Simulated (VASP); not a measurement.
Write the native input for VASP 6.6.1 that does the following.

```
Task                   : single point
Functional             : PBEsol
Potentials or basis    : VASP PAW PBE potentials, release 64 (Mo_sv, Pd)
Cutoff                 : 520 eV
k mesh                 : 21 × 21 × 10
Occupations            : gaussian, width 0.15 eV
Spin                   : no spin polarisation
Dipole correction      : no
Further INCAR settings : ALGO = Fast; EDIFF = 1e-06; NBANDS = 19
```

The structure of MoPd lies in POSCAR:

```
MoPd
1.0
    2.7938960766      0.0000000000      0.0000000000
   -1.3969480383      2.4195849779      0.0000000000
    0.0000000000      0.0000000000      4.5663710000
Mo Pd
1 1
Direct
    0.6666666667      0.3333333333      0.4781007719
    0.3333333333      0.6666666667      0.0000000000
```

The cell comes from a database or a generator and needn't be the stable form of this composition.

The cell isn't the ideal one: all Mo atoms moved -0.100 Å, as atom 1 along Cartesian [0 0 1].

The input as run:

INCAR

```
SYSTEM = MoPd
  PREC = Accurate
  ENCUT = 520
  EDIFF = 1E-6
  ISMEAR = 0
  SIGMA = 0.15
  LREAL = .False.
  LASPH = .True.
  NELM = 100
  ALGO = Fast
  ISIF = 2
  LWAVE = .False.
  LCHARG = .True.
  GGA = PS
  LELF = .True.
  LVHAR = .True.
  NBANDS = 19
```

KPOINTS

```
regular mesh
0
Gamma
  21 21 10
  0 0 0
```

Potentials or basis: VASP PAW PBE potentials, release 64 (Mo_sv, Pd).

Command:

```console
$ cat potpaw_PBE.64/Mo_sv/POTCAR potpaw_PBE.64/Pd/POTCAR > POTCAR
$ mpirun -np 1 vasp_std > vasp.out
```

It gave:

- Pressure: -9.2 GPa
- Largest force: 0.738 eV/Å
- Band gap on the k mesh: none (metal or under the smearing width)

Caveat: the PAW data sets were made with another functional, which shifts forces and pressure a little.

It took 91 s on 1 thread of Intel(R) Xeon(R) 6975P-C (Granite Rapids) (shared host), peak memory 0.37 GiB.
